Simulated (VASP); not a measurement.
# TaTi (an interface model) in VASP: notebook

TaTi (an interface model) is run at these levels: PBEsol; tasks: single point.

Program: VASP 6.6.1. These are calculated values, not measurements. Logs are shortened: lines on timing, memory, paths and dates and some standing lists are left out, and cuts for length are marked.

### Step 1. The cell of the first run

The cell holds layers of an interface, 8 atoms: a = 2.868 Å, b = 2.868 Å, c = 25.961 Å, α = 90.00°, β = 54.31°, γ = 120.00°.

### Step 2. Single point, PBEsol

The input, INCAR:

```
SYSTEM = TaTi
PREC = Accurate
ENCUT = 520
EDIFF = 1E-6
ISMEAR = 0
SIGMA = 0.1
LREAL = .FALSE.
LASPH = .TRUE.
NELM = 100
ALGO = Normal
ISIF = 2
LWAVE = .FALSE.
LCHARG = .TRUE.
GGA = PS
LELF = .TRUE.
LVHAR = .TRUE.
NBANDS = 56
```

The input, KPOINTS:

```
Automatic mesh
0
G
  12 12 2
  0 0 0
```

The input, POSCAR:

```
TaTi
1.0
    2.8672614447     -0.0003765252      0.0611564759
   -1.4339568027      2.4836860382      0.0000000000
   14.7335704763      8.5064308805     19.6095734717
Ti Ta
4 4
Direct
    0.5621025338      0.2810512669      0.0268732021
    0.3751209013      0.1875604507      0.1480606366
    0.1754594309      0.0877297154      0.2696814946
   -0.0115222017     -0.0057611008      0.3908689291
    0.1295276643      0.0647638322      0.5170357285
    0.2266319207      0.1133159603      0.6448015269
    0.3239484115      0.1619742058      0.7729406043
    0.4210526679      0.2105263339      0.9007064027
```

Potentials or basis: VASP PAW PBE potentials, release 64 (Ti_sv, Ta_pv).

The run is started by

```bash
$ cat potpaw_PBE.64/Ti_sv/POTCAR potpaw_PBE.64/Ta_pv/POTCAR > POTCAR
$ mpirun -np 1 vasp_std > vasp.out
```

OUTCAR:

```text
SYSTEM = TaTi
   PREC = Accurate
   ENCUT = 520
   EDIFF = 1E-6
   ISMEAR = 0
   LREAL = .FALSE.
   LASPH = .TRUE.
   NELM = 100
   ISIF = 2
   GGA = PS

 ion  position               nearest neighbor table
   1  0.562  0.281  0.027-   8 2.81   8 2.81   2 2.85   2 2.85   2 2.85
   2  0.375  0.188  0.148-   3 2.85   1 2.85   1 2.85   1 2.85   3 2.87   3 2.87
   3  0.175  0.088  0.270-   2 2.85   4 2.85   4 2.85   4 2.85   2 2.87   2 2.87
   4  0.988  0.994  0.391-   5 2.81   5 2.81   3 2.85   3 2.85   3 2.85
   5  0.130  0.065  0.517-   4 2.81   4 2.81   6 2.84   6 2.84   6 3.48
   6  0.227  0.113  0.645-   5 2.84   5 2.84   7 2.85   7 2.85   5 3.48   7 3.49
   7  0.324  0.162  0.773-   8 2.84   8 2.84   6 2.85   6 2.85   8 3.48   6 3.49
   8  0.421  0.211  0.901-   1 2.81   1 2.81   7 2.84   7 2.84   7 3.48

  LATTYP: Found a base centered monoclinic cell.
 ALAT       =     4.9673720765
 B/A-ratio  =     0.5773502692
 C/A-ratio  =     3.8917254811
 COS(beta)  =    -0.1230589813

  Lattice vectors:

 A1 = (   2.8672614447,  -0.0003765252,   0.0611564759)
 A2 = (   1.4333046420,   2.4833095130,   0.0611564759)
 A3 = (  -2.4686938705,  -1.4253010707,  19.1203216645)

Analysis of symmetry for initial positions (statically):
=====================================================================
 Subroutine PRICEL returns:
 Original cell was already a primitive cell.

 Routine SETGRP: Setting up the symmetry group for a
 base centered monoclinic supercell.

 Subroutine GETGRP returns: Found  4 space group operations
 (whereof  2 operations were pure point group operations)
 out of a pool of  4 trial point group operations.

The static configuration has the point symmetry C_1h.
 The point group associated with its full space group is C_2h.

Analysis of symmetry for dynamics (positions and initial velocities):
=====================================================================
 Subroutine PRICEL returns:
 Original cell was already a primitive cell.

 Routine SETGRP: Setting up the symmetry group for a
 base centered monoclinic supercell.

 Subroutine GETGRP returns: Found  4 space group operations
 (whereof  2 operations were pure point group operations)
 out of a pool of  4 trial point group operations.

The dynamic configuration has the point symmetry C_1h.
 The point group associated with its full space group is C_2h.

 Subroutine INISYM returns: Found  4 space group operations
 (whereof  2 operations are pure point group operations),
 and found     1 'primitive' translations

----------------------------------------------------------------------------------------

                                     Primitive cell

  volume of cell :     136.6527

  direct lattice vectors                    reciprocal lattice vectors
     2.867261445 -0.000376525  0.061156476     0.356407405  0.205771911 -0.357046938
    -1.433956803  2.483686038  0.000000000     0.003860933  0.404856490 -0.178523469
    14.733570476  8.506430880 19.609573472    -0.001111530 -0.000641742  0.052109024

  length of vectors
     2.867913605  2.867913605 25.960986827     0.544840191  0.442486512  0.052124828

  position of ions in fractional coordinates (direct lattice)
     0.562102534  0.281051267  0.026873202
     0.375120901  0.187560451  0.148060637
     0.175459431  0.087729715  0.269681495
     0.988477798  0.994238899  0.390868929
     0.129527664  0.064763832  0.517035728
     0.226631921  0.113315960  0.644801527
     0.323948411  0.161974206  0.772940604
     0.421052668  0.210526334  0.900706403

  ion indices of the primitive-cell ions
   primitive index   ion index
                 1           1
                 2           2
                 3           3
                 4           4
                 5           5
                 6           6
                 7           7
                 8           8

----------------------------------------------------------------------------------------

 KPOINTS: Automatic mesh

Automatic generation of k-mesh.
 Grid dimensions read from file:
 generate k-points for:   12   12    2

 Generating k-lattice:

  Cartesian coordinates                     Fractional coordinates (reciprocal lattice)
     0.029700617  0.017147659 -0.029753911     0.083333333  0.000000000 -0.000000000
     0.000321744  0.033738041 -0.014876956    -0.000000000  0.083333333  0.000000000
    -0.000555765 -0.000320871  0.026054512    -0.000000000  0.000000000  0.500000000

  Length of vectors
     0.045403349  0.036873876  0.026062414

  Shift w.r.t. Gamma in fractional coordinates (k-lattice)
     0.000000000  0.000000000  0.000000000

 Subroutine IBZKPT returns following result:
 ===========================================

 Found     86 irreducible k-points:

 Following reciprocal coordinates:
            Coordinates               Weight
  0.000000  0.000000  0.000000      1.000000
  0.083333  0.000000 -0.000000      2.000000
  0.166667  0.000000 -0.000000      2.000000
  0.250000  0.000000  0.000000      2.000000
  0.333333 -0.000000 -0.000000      2.000000
  0.416667  0.000000  0.000000      2.000000
[... 16 lines left out ...]
  0.166667  0.250000 -0.000000      4.000000
  0.250000  0.250000 -0.000000      4.000000
 [... further k-points ...]
   k-points           NKPTS =     86   k-points in BZ     NKDIM =     86   number of bands    NBANDS=     56
   number of dos      NEDOS =    301   number of ions     NIONS =      8
   total plane-waves  NPLWV = 112896
   dimension x,y,z NGX =    24 NGY =   24 NGZ =  196
   dimension x,y,z NGXF=    48 NGYF=   48 NGZF=  392
   ions per type =               4   4
   NGX,Y,Z   is equivalent  to a cutoff of  13.91, 13.91, 12.55 a.u.
   NGXF,Y,Z  is equivalent  to a cutoff of  27.82, 27.82, 25.10 a.u.
 SYSTEM =  TaTi
   PREC   = accura    normal or accurate (medium, high low for compatibility)
   ISTART =      0    job   : 0-new  1-cont  2-samecut
   ICHARG =      2    charge: 1-file 2-atom 10-const
   ISPIN  =      1    spin polarized calculation?
   LNONCOLLINEAR =      F non collinear calculations
   LSORBIT =      F    spin-orbit coupling
   LASPH  =      T    aspherical Exc in radial PAW
   ENCUT  =  520.0 eV  38.22 Ry    6.18 a.u.   5.33  5.33 48.27*2*pi/ulx,y,z
   NELM   =    100;   NELMIN=  2; NELMDL= -5     # of ELM steps
   EDIFF  = 0.1E-05   stopping-criterion for ELM
   LREAL  =      F    real-space projection
   EDIFFG = 0.1E-04   stopping-criterion for IOM
   NSW    =      0    number of steps for IOM
   IBRION =     -1    ionic relax: 0-MD 1-quasi-New 2-CG
   NFREE  =      0    steps in history (QN), initial steepest desc. (CG)
   ISIF   =      2    stress and relaxation
   ISYM   =      2    0-nonsym 1-usesym 2-fastsym
   POTIM  = 0.5000    time-step for ionic-motion
   TEBEG  =    0.0;   TEEND  =   0.0 temperature during run
   PSTRESS=    0.0 pullay stress
   NELECT =      92.0000    total number of electrons
   NUPDOWN=      -1.0000    fix difference up-down
   EMIN   =  10.00;   EMAX   =-10.00  energy-range for DOS
   EFERMI =   0.00;   METHOD = LEGACY
   ISMEAR =     0;   SIGMA  =   0.10  broadening in eV -4-tet -1-fermi 0-gaus
   EFERMI_NEDOS =   21; number of points for ismear=-14 and -15
   IALGO  =     38    algorithm
   IMIX   =      4    mixing-type and parameters
     AMIX     =   0.40;   BMIX     =  1.00
     AMIX_MAG =   1.60;   BMIX_MAG =  1.00
  volume/ion in A,a.u.               =      17.08       115.27
  Fermi-wavevector in a.u.,A,eV,Ry     =   1.434822  2.711421 28.010512  2.058715
  Thomas-Fermi vector in A             =   2.554188
   LORBIT       =      0    0 simple, 1 ext, 2 COOP (PROOUT), +10 PAW based schemes
   GGA     = PS    functional components
   LHFCALC =     F    Hartree Fock is set to
   AEXX    =    0.0000 exact exchange contribution
   IVDW    =     0    specifies the selected vdW correction
   LEPSILON=     F    determine dielectric tensor
   LRPA    =     F    only Hartree local field effects (RPA)
 non-spin polarized calculation
 Gauss-broadening in eV      SIGMA  =   0.10
  energy-cutoff  :      520.00
  volume of cell :      136.65
 maximum number of plane-waves:      3728
 NGX is ok and might be reduce to    24
   NGX = 11   NGY = 11   NGZ = 97

 number of electron      92.0000003 magnetization

 Free energy of the ion-electron system (eV)
  ---------------------------------------------------
  ext. energy  EPLUGINS =         0.00000000
  ---------------------------------------------------
  free energy    TOTEN  =       -82.85201695 eV

  energy without entropy =      -82.80337551  energy(sigma->0) =      -82.82769623

 E-fermi :   7.1366     XC(G=0): -12.3650

 val. band max:        7.1313156603   @ k =   0.2500   0.5000  -0.0000
 cond. band min:       7.1376240387   @ k =   0.1667   0.0833  -0.0000
 fundamental gap:      0.0063083785
 Fermi energy:         7.1365943442

 k-point     1 :       0.0000    0.0000    0.0000
  band No.  band energies     occupation
      1     -49.2515      2.00000
      2     -49.1911      2.00000
      3     -49.1246      2.00000
      4     -49.1093      2.00000
      5     -27.2865      2.00000
      6     -26.9766      2.00000
[... 48 lines left out ...]
     55       8.4321      0.00000
     56       8.4875      0.00000

 k-point     2 :       0.0833    0.0000   -0.0000
  band No.  band energies     occupation
      1     -49.2433      2.00000
      2     -49.1843      2.00000
      3     -49.1187      2.00000
      4     -49.1044      2.00000
      5     -27.2698      2.00000
      6     -26.9632      2.00000
[... 48 lines left out ...]
     55       8.3601      0.00000
     56       8.4787      0.00000
[... 1237 lines left out ...]
     55       9.1985      0.00000
     56       9.3658      0.00000

 k-point    24 :       0.2500    0.2500   -0.0000
  band No.  band energies     occupation
      1     -49.1175      2.00000
      2     -49.0940      2.00000
      3     -49.0381      2.00000
      4     -49.0371      2.00000
      5     -27.0976      2.00000
      6     -27.0877      2.00000
[... 48 lines left out ...]
     55       8.9898      0.00000
     56       9.2672      0.00000

 [... further k-points ...]

------------------------ aborting loop because EDIFF is reached ----------------------------------------

  FORCE on cell =-STRESS in cart. coord.  units (eV):
  Direction    XX          YY          ZZ          XY          YZ          ZX
  --------------------------------------------------------------------------------------
  -------------------------------------------------------------------------------------
  Total        1.2257045      5.5369213     -0.0473548     -3.7336233     -0.0101334     -0.0175491
  in kB       14.3707099     64.9173536     -0.5552092    -43.7746775     -0.1188087     -0.2057532
  external PRESSURE =      26.2442848 kB  Pullay stress =       0.0000000 kB

 VOLUME and BASIS-vectors are now :
 -----------------------------------------------------------------------------
  energy-cutoff  :      520.00
  volume of cell :      136.65
      direct lattice vectors                 reciprocal lattice vectors
     2.867261445 -0.000376525  0.061156476     0.356407405  0.205771911 -0.357046938
    -1.433956803  2.483686038  0.000000000     0.003860933  0.404856490 -0.178523469
    14.733570476  8.506430880 19.609573472    -0.001111530 -0.000641742  0.052109024

 POSITION                                       TOTAL-FORCE (eV/Angst)
 -----------------------------------------------------------------------------------
      1.60462      0.92643      0.56135        -0.000066     -0.000038      0.007230
      2.98808      1.72517      2.92635        -0.000489     -0.000282     -0.006076
      4.35066      2.51185      5.29907         0.000489      0.000282      0.006076
      7.16742      5.79390      7.72522         0.000066      0.000038     -0.007230
      7.89630      4.55893     10.14677         0.000899      0.000519     -0.016835
      9.98755      5.76632     12.65814         0.000612      0.000354     -0.001074
     12.08476      6.97714     15.17685        -0.000612     -0.000354      0.001074
     14.17600      8.18452     17.68822        -0.000899     -0.000519      0.016835
 -----------------------------------------------------------------------------------
    total drift:                                0.000002      0.000001     -0.000004

  FREE ENERGIE OF THE ION-ELECTRON SYSTEM (eV)
  ---------------------------------------------------
  free  energy   TOTEN  =       -82.8520169457 eV

  energy  without entropy=      -82.8033755091  energy(sigma->0) =      -82.82769623
```

It took 15 min on 1 thread of Intel Xeon Platinum 8488C (Sapphire Rapids), shared host; peak memory 0.67 GiB.

Results:

```
Free energy            : -82.8520 eV
Pressure               : 2.6 GPa
Largest force          : 0.017 eV/Å
Band gap on the k mesh : zero (band 46 reaches 7.89 eV, above the bottom of band 47 at 6.55 eV)
```

Forces on the atoms (eV/Å):
```
Ti   0.000  0.000  0.007
Ti   0.000  0.000 -0.006
Ti   0.000  0.000  0.006
Ti   0.000  0.000 -0.007
Ta   0.001  0.001 -0.017
Ta   0.001  0.000 -0.001
Ta  -0.001  0.000  0.001
Ta  -0.001 -0.001  0.017
```

Stress tensor (GPa, compression positive):
```
 1.44 -4.38 -0.02
-4.38  6.49 -0.01
-0.02 -0.01 -0.06
```

Levels at points of the mesh, in eV from the Fermi level:
```csv
k point,band 44,band 45,band 46,band 47,band 48,band 49
"(0.00, 0.00, 0.00)",0.63,0.69,0.73,0.84,0.88,0.99
"(0.50, 0.00, 0.00)",0.44,0.44,0.51,0.73,0.99,1.02
"(0.00, 0.50, 0.00)",-0.47,0.22,0.38,0.46,0.90,1.01
"(0.00, 0.00, 0.50)",0.45,0.59,0.68,0.86,0.90,0.96
"(0.50, 0.00, 0.50)",0.27,0.47,0.49,0.62,0.76,1.17
"(0.00, 0.50, 0.50)",-0.34,0.07,0.37,0.61,0.67,1.00
```

Caveat: the PAW data sets were made with another functional, which shifts forces and pressure a little; spin-orbit coupling is left out, which moves the levels of the heavy elements.

[end of part 1 of 2]
